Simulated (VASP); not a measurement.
# B13C2 (R-3m) in VASP: notebook, part 2 of 2

VASP 6.6.1. The steps go on from the part before.

## 4. Relaxation of cell and atoms, PBEsol, target pressure 68 GPa, at which the enthalpy is minimised

File INCAR:

```
PREC = Accurate
ENCUT = 600
EDIFF = 1E-7
ISMEAR = 0
SIGMA = 0.1
LREAL = False
LASPH = True
NELM = 120
ALGO = Normal
ISIF = 3
LWAVE = False
LCHARG = False
GGA = PS
IBRION = 2
NSW = 100
EDIFFG = -0.002
PSTRESS = 680.0
GGA_COMPAT = False
NELMIN = 4
```

File KPOINTS:

```
Automatic mesh
0
Gamma
  9 9 9
```

File POSCAR:

```
B13C2
1.0
    2.6527088462      1.5315421664      3.6850783067
   -2.6527088462      1.5315421664      3.6850783067
    0.0000000000     -3.0630843329      3.6850783067
B C
13 2
Direct
    0.5000000000      0.5000000000      0.5000000000
    0.8029505217      0.3170299932      0.8029505217
    0.8029505217      0.8029505217      0.3170299932
    0.3170299932      0.8029505217      0.8029505217
    0.6829700068      0.1970494783      0.1970494783
    0.1970494783      0.6829700068      0.1970494783
    0.1970494783      0.1970494783      0.6829700068
    0.0119254247      0.3254732768      0.0119254247
    0.0119254247      0.0119254247      0.3254732768
    0.3254732768      0.0119254247      0.0119254247
    0.6745267232      0.9880745753      0.9880745753
    0.9880745753      0.6745267232      0.9880745753
    0.9880745753      0.9880745753      0.6745267232
    0.6261620961      0.6261620961      0.6261620961
    0.3738379039      0.3738379039      0.3738379039
```

Potentials or basis: VASP PAW PBE potentials, release 64 (B, C).

Run with:

```sh
cat potpaw_PBE.64/B/POTCAR potpaw_PBE.64/C/POTCAR > POTCAR
mpirun -np 1 vasp_std > vasp.out
```

OUTCAR:

```text
PREC = Accurate
   ENCUT = 600
   EDIFF = 1E-7
   ISMEAR = 0
   LREAL = False
   LASPH = True
   NELM = 120
   ISIF = 3
   GGA = PS
   IBRION = 2
   NSW = 100
   EDIFFG = -0.002
   PSTRESS = 680.0
   NELMIN = 4

 ion  position               nearest neighbor table
   1  0.500  0.500  0.500-  14 1.39  15 1.39   3 2.16   7 2.16   6 2.16   2 2.16   4 2.16   5 2.16

   2  0.803  0.317  0.803-  14 1.50   7 1.67   5 1.67   8 1.69  11 1.70  13 1.70   1 2.16
   3  0.803  0.803  0.317-  14 1.50   6 1.67   5 1.67   9 1.69  12 1.70  11 1.70   1 2.16
   4  0.317  0.803  0.803-  14 1.50   7 1.67   6 1.67  10 1.69  12 1.70  13 1.70   1 2.16
   5  0.683  0.197  0.197-  15 1.50   3 1.67   2 1.67  11 1.69   8 1.70   9 1.70   1 2.16
   6  0.197  0.683  0.197-  15 1.50   3 1.67   4 1.67  12 1.69  10 1.70   9 1.70   1 2.16
   7  0.197  0.197  0.683-  15 1.50   4 1.67   2 1.67  13 1.69   8 1.70  10 1.70   1 2.16
   8  0.012  0.325  0.012-  12 1.59   9 1.66  10 1.66   2 1.69   5 1.70   7 1.70
   9  0.012  0.012  0.325-  13 1.59  10 1.66   8 1.66   3 1.69   6 1.70   5 1.70
  10  0.325  0.012  0.012-  11 1.59   9 1.66   8 1.66   4 1.69   6 1.70   7 1.70
  11  0.675  0.988  0.988-  10 1.59  13 1.66  12 1.66   5 1.69   2 1.70   3 1.70
  12  0.988  0.675  0.988-   8 1.59  13 1.66  11 1.66   6 1.69   4 1.70   3 1.70
  13  0.988  0.988  0.675-   9 1.59  11 1.66  12 1.66   7 1.69   2 1.70   4 1.70
  14  0.626  0.626  0.626-   1 1.39   3 1.50   2 1.50   4 1.50
  15  0.374  0.374  0.374-   1 1.39   7 1.50   6 1.50   5 1.50

  LATTYP: Found a trigonal (rhomboedric) cell.
 ALAT       =     4.7918981371
[... 359 lines left out ...]

[... ionic steps 4 to 7 ...]

--------------------------------------- Ionic step        8  -------------------------------------------

 number of electron      47.0000001 magnetization

------------------------ aborting loop because EDIFF is reached ----------------------------------------
[... 97 lines left out ...]
--------------------------------------- Ionic step       10  -------------------------------------------

 number of electron      47.0000001 magnetization

 Free energy of the ion-electron system (eV)
  ---------------------------------------------------
  ext. energy  EPLUGINS =         0.00000000
  ---------------------------------------------------
  free energy    TOTEN  =      -107.97890571 eV

  energy without entropy =     -107.96331372  energy(sigma->0) =     -107.97110971

 E-fermi :   6.6318     XC(G=0): -12.5136

 val. band max:        6.6314446784   @ k =   0.2222   0.1111   0.1111
 cond. band min:       6.6441911915   @ k =   0.3333   0.3333  -0.0000
 fundamental gap:      0.0127465131
 Fermi energy:         6.6318066712

 k-point     1 :       0.0000    0.0000    0.0000
  band No.  band energies     occupation
      1     -10.2774      2.00000
      2      -6.7960      2.00000
      3      -6.1648      2.00000
      4      -4.1837      2.00000
      5      -4.1837      2.00000
      6      -3.3810      2.00000
[... 805 lines left out ...]
     30      14.1101      0.00000
     31      14.4081      0.00000

 [... further k-points ...]

------------------------ aborting loop because EDIFF is reached ----------------------------------------

  FORCE on cell =-STRESS in cart. coord.  units (eV):
  Direction    XX          YY          ZZ          XY          YZ          ZX
  --------------------------------------------------------------------------------------
  -------------------------------------------------------------------------------------
  Total       38.0687242     38.0687242     38.0672188      0.0000000     -0.0000000      0.0000000
  in kB      680.0018165    680.0018165    679.9749277      0.0000000     -0.0000000      0.0000000
  external PRESSURE =      -0.0071464 kB  Pullay stress =     680.0000000 kB
[... 34 lines left out ...]
  energy  without entropy=     -107.9633137167  energy(sigma->0) =     -107.97110971

  enthalpy is  TOTEN    =       -69.9102832452 eV   P V=       38.0686224654

 reached required accuracy - stopping structural energy minimisation
```

Run time: 28 min. Hardware: 1 thread of Intel Xeon 8259CL, shared host; peak memory 0.39 GiB.

Results:

```
Free energy                                                : -107.9789 eV
Relaxed volume                                             : 5.98 Å³/atom
Relaxed cell                                               : a = 4.789 Å, b = 4.789 Å, c = 4.789 Å, α = 67.24°, β = 67.24°, γ = 67.24°
Space group after relaxing (to 0.1 Å)                      : R-3m (No. 166)
Energy change on relaxing (the run minimises the enthalpy) : +3.8 meV/atom
Ionic steps                                                : 10
Pressure after relaxing                                    : 68.0 GPa
Band gap on the k mesh                                     : zero (an odd number of electrons rules out a gap without spin polarisation)
```

The path:
| step | energy change (eV) | largest force (eV/Å) | pressure (GPa) | volume (Å³) |
| --- | --- | --- | --- | --- |
| 1 | 0.0000 | 0.0234 | 67.38 | 89.83 |
| 2 | 0.1278 | 0.0428 | 68.85 | 89.53 |
| 3 | 0.0533 | 0.0180 | 67.99 | 89.70 |
| 4 | 0.0522 | 0.0178 | 67.98 | 89.71 |
| 5 | 0.0580 | 0.0147 | 68.02 | 89.69 |
| 6 | 0.0556 | 0.0035 | 68.01 | 89.70 |
| 7 | 0.0563 | 0.0047 | 68.00 | 89.70 |
| 8 | 0.0562 | 0.0042 | 68.00 | 89.70 |
| 9 | 0.0566 | 0.0022 | 68.00 | 89.69 |
| 10 | 0.0565 | 0.0016 | 68.00 | 89.70 |

Final structure:
```
CELL_PARAMETERS angstrom
2.65168 1.53095 3.68244
-2.65168 1.53095 3.68244
0.00000 -3.06190 3.68244
ATOMIC_POSITIONS crystal
B 0.50000 0.50000 0.50000
B 0.80289 0.31704 0.80289
B 0.80289 0.80289 0.31704
B 0.31704 0.80289 0.80289
B 0.68296 0.19711 0.19711
B 0.19711 0.68296 0.19711
B 0.19711 0.19711 0.68296
B 0.01193 0.32556 0.01193
B 0.01193 0.01193 0.32556
B 0.32556 0.01193 0.01193
B 0.67444 0.98807 0.98807
B 0.98807 0.67444 0.98807
B 0.98807 0.98807 0.67444
C 0.62623 0.62623 0.62623
C 0.37377 0.37377 0.37377
```

Caveat: the cell is relaxed towards a set pressure, so the run minimises the enthalpy, not the energy; the PAW data sets were made with another functional, which shifts forces and pressure a little.
